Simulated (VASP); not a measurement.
# Li7Ca4Si4 (a cell with a defect) in VASP: a series of runs, part 3 of 3

VASP 6.6.1.

## 5. Single point, PBE+D3(BJ)

File INCAR:

```
SYSTEM = Li7Ca4Si4
PREC = Accurate
ENCUT = 650
EDIFF = 1E-6
ISMEAR = -1
SIGMA = 0.05
LREAL = .False.
LASPH = .True.
NELM = 120
ALGO = Normal
ISIF = 2
LWAVE = .False.
LCHARG = .False.
GGA = PE
IVDW = 12
NBANDS = 52
GGA_COMPAT = .False.
```

File KPOINTS:

```
regular mesh
0
Gamma
  1 1 1
  0 0 0
```

File POSCAR:

```
Li7Ca4Si4
1.0
    6.6710360000      0.0000000000      0.0000000000
    0.0000000000      6.6710360000      0.0000000000
    0.0000000000      0.0000000000      6.6710360000
Li Ca Si
7 4 4
Direct
    0.3811102204     -0.1704083144      0.2210601172
    0.3632119509      0.3667346421      0.5883493958
    0.1753250919      0.0273420800      0.4923373221
    0.8775398604      0.2792969488      0.7043133930
    0.0061609621      0.8943738274      0.6406501179
    0.4222882323      0.8110884127      0.5392415811
    0.7013753186      0.2034016905      0.3798960162
    0.3224236835      0.3666896716      0.1091734477
   -0.2627178147     -0.3616229923      0.6327502955
   -0.1221999102      0.4418953818      0.0745461425
    0.8568534183     -0.1286756660      0.1370851544
    0.2427808814      0.0211511375     -0.1226646056
    0.1944075853      0.6557452246     -0.1335474730
    0.6497341642      0.0623891102      0.8629094491
    0.1243584954      0.6287778990      0.3892798660
```

Potentials or basis: VASP PAW PBE potentials, release 64 (Li_sv, Ca_sv, Si).

The run is started by

```sh
cat potpaw_PBE.64/Li_sv/POTCAR potpaw_PBE.64/Ca_sv/POTCAR potpaw_PBE.64/Si/POTCAR > POTCAR
mpirun -np 1 vasp_gam > vasp.out
```

OUTCAR:

```text
SYSTEM = Li7Ca4Si4
   PREC = Accurate
   ENCUT = 650
   EDIFF = 1E-6
   ISMEAR = -1
   LREAL = .False.
   LASPH = .True.
   NELM = 120
   ISIF = 2
   GGA = PE
   IVDW = 12
 IVDW          = 12

 ion  position               nearest neighbor table
   1  0.381  0.830  0.221-   6 2.14  15 2.45  12 2.78
   2  0.363  0.367  0.588-  15 2.71
   3  0.175  0.027  0.492-   5 1.74   6 2.21  12 2.61  15 2.77
   4  0.878  0.279  0.704-  14 2.35   7 2.51   9 2.62  10 2.70
   5  0.006  0.894  0.641-   3 1.74  12 2.39   9 2.48  13 2.53  15 2.56
   6  0.422  0.811  0.539-   1 2.14   3 2.21   9 2.48  15 2.54  13 2.85
   7  0.701  0.203  0.380-   4 2.51  10 2.84
   8  0.322  0.367  0.109-  13 2.66  12 2.83  15 2.88  10 3.02
   9  0.737  0.638  0.633-   6 2.48   5 2.48   4 2.62  15 3.05
  10  0.878  0.442  0.075-   4 2.70   7 2.84  11 2.90  13 2.90  15 2.94   8 3.02
  11  0.857  0.871  0.137-  14 2.62  10 2.90  15 2.94
  12  0.243  0.021  0.877-   5 2.39  13 2.46   3 2.61  14 2.73   1 2.78   8 2.83
  13  0.194  0.656  0.866-  12 2.46   5 2.53   8 2.66   6 2.85  10 2.90
  14  0.650  0.062  0.863-   4 2.35  11 2.62  12 2.73
  15  0.124  0.629  0.389-   1 2.45   6 2.54   5 2.56   2 2.71   3 2.77   8 2.88  11 2.94  10 2.94
                             9 3.05

  LATTYP: Found a simple cubic cell.
 ALAT       =     6.6710360000

  Lattice vectors:

 A1 = (   6.6710360000,   0.0000000000,   0.0000000000)
 A2 = (   0.0000000000,   6.6710360000,   0.0000000000)
 A3 = (   0.0000000000,   0.0000000000,   6.6710360000)

Analysis of symmetry for initial positions (statically):
=====================================================================
 Subroutine PRICEL returns:
 Original cell was already a primitive cell.

 Routine SETGRP: Setting up the symmetry group for a
 simple cubic supercell.

 Subroutine GETGRP returns: Found  1 space group operations
 (whereof  1 operations were pure point group operations)
 out of a pool of 48 trial point group operations.

[... 152 lines left out ...]
   NGX = 27   NGY = 27   NGZ = 27

 number of electron      77.0000002 magnetization

 Free energy of the ion-electron system (eV)
  ---------------------------------------------------
  ext. energy  EPLUGINS =         0.00000000
  ---------------------------------------------------
  free energy    TOTEN  =       -41.65840082 eV

  energy without entropy =      -41.58553460  energy(sigma->0) =      -41.62196771

 E-fermi :   3.8324     XC(G=0):  -8.7508

 val. band max:        3.0622392375   @ k =   0.0000   0.0000   0.0000
 cond. band min:       3.8334592420   @ k =   0.0000   0.0000   0.0000
 fundamental gap:      0.7712200045
 Fermi energy:         3.8323524806

 k-point     1 :       0.0000    0.0000    0.0000
  band No.  band energies     occupation
      1     -43.5678      2.00000
      2     -43.4599      2.00000
      3     -43.4033      2.00000
      4     -43.2525      2.00000
      5     -43.0229      2.00000
      6     -43.0077      2.00000
[... 42 lines left out ...]
     49       6.0446      0.00000
     50       6.0829      0.00000
 [bands above 50 left out]

------------------------ aborting loop because EDIFF is reached ----------------------------------------

 Edisp (eV)   -4.18955

 E8    (eV) :    -1.8730

  FORCE on cell =-STRESS in cart. coord.  units (eV):
  Direction    XX          YY          ZZ          XY          YZ          ZX
  --------------------------------------------------------------------------------------
  -------------------------------------------------------------------------------------
  Total       2.51968     7.29335     0.64678    -1.24657    -4.68171     5.29802
  in kB      13.59802    39.36022     3.49051    -6.72740   -25.26592    28.59197
  external pressure =       18.82 kB  Pullay stress =        0.00 kB

 VOLUME and BASIS-vectors are now :
 -----------------------------------------------------------------------------
  energy-cutoff  :      650.00
  volume of cell :      296.88
      direct lattice vectors                 reciprocal lattice vectors
     6.671036000  0.000000000  0.000000000     0.149901754  0.000000000  0.000000000
     0.000000000  6.671036000  0.000000000     0.000000000  0.149901754  0.000000000
     0.000000000  0.000000000  6.671036000     0.000000000  0.000000000  0.149901754

 POSITION                                       TOTAL-FORCE (eV/Angst)
 -----------------------------------------------------------------------------------
      2.54240      5.53424      1.47470         0.225676      0.321652     -1.671767
      2.42300      2.44650      3.92490        -0.246155     -0.210194      0.551659
      1.16960      0.18240      3.28440         0.682771      1.837746     -1.706034
      5.85410      1.86320      4.69850         1.540244     -0.572929     -0.264085
      0.04110      5.96640      4.27380        -1.214261     -0.380091      1.190851
      2.81710      5.41080      3.59730        -0.277894      0.270727      1.387279
      4.67890      1.35690      2.53430        -0.271973     -0.380280      0.440714
      2.15090      2.44620      0.72830         1.774972     -1.197625      0.904079
      4.91844      4.25864      4.22110        -0.262098     -0.000271     -0.240002
      5.85584      2.94790      0.49730        -1.033086     -1.340729      0.674129
      5.71610      5.81264      0.91450         1.060677      0.226489      0.462257
      1.61960      0.14110      5.85274         0.478601     -0.008668     -0.693506
      1.29690      4.37450      5.78014        -0.668018      0.894302     -1.428785
      4.33440      0.41620      5.75650        -1.449017      1.195467     -0.808316
      0.82960      4.19460      2.59690        -0.340440     -0.655597      1.201529
 -----------------------------------------------------------------------------------
    total drift:                               -0.000779      0.001016     -0.000613

  FREE ENERGIE OF THE ION-ELECTRON SYSTEM (eV)
  ---------------------------------------------------
  free  energy   TOTEN  =       -45.8479475296 eV

  energy  without entropy=      -45.7750813148  energy(sigma->0) =      -45.81151442
```

Run time: 27 s. Hardware: 1 thread of Intel Xeon 8481C, shared host; peak memory 0.41 GiB.

Results:

```yaml
Free_energy: -45.8479 eV
Pressure: 1.9 GPa
Largest_force: 2.599 eV/Å
Band_gap_on_the_k_mesh: zero (an odd number of electrons rules out a gap without spin polarisation)
Dispersion_energy_per_atom: -0.279 eV
```

Forces in eV/Å, atoms in the order of the input:
```
Li   0.226  0.322 -1.672
Li  -0.246 -0.210  0.552
Li   0.683  1.838 -1.706
Li   1.540 -0.573 -0.264
Li  -1.214 -0.380  1.191
Li  -0.278  0.271  1.387
Li  -0.272 -0.380  0.441
Ca   1.775 -1.198  0.904
Ca  -0.262  0.000 -0.240
Ca  -1.033 -1.341  0.674
Ca   1.061  0.226  0.462
Si   0.479 -0.009 -0.694
Si  -0.668  0.894 -1.429
Si  -1.449  1.195 -0.808
Si  -0.340 -0.656  1.202
```

Stress tensor (GPa, compression positive):
```
 1.36 -0.67  2.86
-0.67  3.94 -2.53
 2.86 -2.53  0.35
```

Caveat: the k points lie up to 0.94 Å⁻¹ apart, too coarse for converged energies and pressures of a metal; atoms lie so close that the PAW spheres overlap strongly, which falsifies energies and pressures; the atoms stand as in a frame of molecular dynamics.

## 6. Single point, PBE+D3(BJ)

File INCAR:

```
PREC = Accurate ; ENCUT = 650
EDIFF = 1E-6 ; ISMEAR = -1
SIGMA = 0.05 ; LREAL = False
LASPH = True ; NELM = 120
ALGO = Normal ; ISIF = 2
LWAVE = False ; LCHARG = False
GGA = PE ; IVDW = 12
NBANDS = 52 ; GGA_COMPAT = False
```

File KPOINTS:

```
Automatic mesh
0
Gamma
  1 1 1
```

File POSCAR:

```
Li7Ca4Si4
1.0
    6.6710360000      0.0000000000      0.0000000000
    0.0000000000      6.6710360000      0.0000000000
    0.0000000000      0.0000000000      6.6710360000
Li Ca Si
7 4 4
Direct
    0.4703017642     -0.2196660309      0.0850092849
    0.3187061200      0.4003725958      0.5065030379
    0.2648314295      0.0585516253      0.2082135368
    0.9046121172      0.2233835944      0.6299921032
   -0.1116018561      0.9213711334      0.6638099390
    0.4593739263      0.7233359256      0.7101895418
    0.5185551390      0.1128460407      0.5722349572
    0.3761035018      0.3807354660      0.0550589144
   -0.2107468765     -0.4367537516      0.5335902849
   -0.1310441137      0.4769723923      0.0743662604
    0.8452810028     -0.0101183684      0.2723415074
    0.2256471109      0.0488379916     -0.1130708933
    0.1356460975      0.7058873614     -0.1404579439
    0.5943754463      0.0830755523      0.9167841397
    0.1951271137      0.7191086962      0.4117651291
```

Potentials or basis: VASP PAW PBE potentials, release 64 (Li_sv, Ca_sv, Si).

The run is started by

```sh
cat potpaw_PBE.64/Li_sv/POTCAR potpaw_PBE.64/Ca_sv/POTCAR potpaw_PBE.64/Si/POTCAR > POTCAR
mpirun -np 1 vasp_gam > vasp.out
```

It took 44 s on 1 thread of Intel Xeon 8481C, shared host; peak memory 0.4 GiB.

The run converged. Its results:

```yaml
Free_energy: -45.0725 eV
Pressure: 3.0 GPa
Largest_force: 3.030 eV/Å
Band_gap_on_the_k_mesh: zero (an odd number of electrons rules out a gap without spin polarisation)
Dispersion_energy_per_atom: -0.279 eV
```

Forces in eV/Å, atoms in the order of the input:
```
Li  -0.234 -0.031  0.507
Li  -0.631 -0.200  0.688
Li   0.224 -0.675  2.722
Li   0.866  0.377  1.136
Li   0.695 -0.732  1.618
Li   0.249  0.664 -0.042
Li  -0.443 -0.415 -0.406
Ca  -0.406  2.438  0.363
Ca  -0.209  0.044  0.445
Ca  -0.078 -0.295 -0.323
Ca   0.275  0.165 -1.842
Si  -1.255 -0.333 -2.738
Si   0.165 -0.110 -0.857
Si   1.625 -0.732 -0.795
Si  -0.843 -0.167 -0.475
```

Stress tensor (GPa, compression positive):
```
-0.78 -0.50 -0.56
-0.50  8.30 -0.96
-0.56 -0.96  1.41
```

Levels at points of the mesh, in eV from the Fermi level:
```csv
k point,band 35,band 36,band 37,band 38,band 39,band 40,band 41,band 42
"(0.00, 0.00, 0.00)",-1.47,-1.22,-0.94,-0.56,0.01,0.17,0.24,0.70
```

Caveat: the k points lie up to 0.94 Å⁻¹ apart, too coarse for converged energies and pressures of a metal; the atoms stand as in a frame of molecular dynamics.

## 7. The runs side by side

| cell | gap on the mesh (eV) | pressure (GPa) | largest force (eV/Å) |
| --- | --- | --- | --- |
| as given, atomic positions A | none | 3.7 | 4.87 |
| as given, atomic positions B | none | 2.1 | 2.42 |
| as given, atomic positions C | none | 2.8 | 2.50 |
| as given, atomic positions D | none | 1.9 | 2.60 |
| as given, atomic positions E | none | 3.0 | 3.03 |

Alike in all rows: task single point; level PBE+D3(BJ); potentials or basis VASP PAW PBE potentials, release 64 (Li_sv, Ca_sv, Si); no spin polarisation; k mesh 1 × 1 × 1; cutoff (eV) 650; smearing fermi-dirac 0.05 eV.

Caveats: all runs use coarse meshes; the atoms stand as in a frame of molecular dynamics (at least some runs); atoms lie so close that the PAW spheres overlap strongly, which falsifies energies and pressures (at least some runs).

Total energies depend on the potentials used, so only differences within one code and one set of settings carry meaning.

The gap in the log of VASP goes by the Fermi energy; the results here count the filled bands.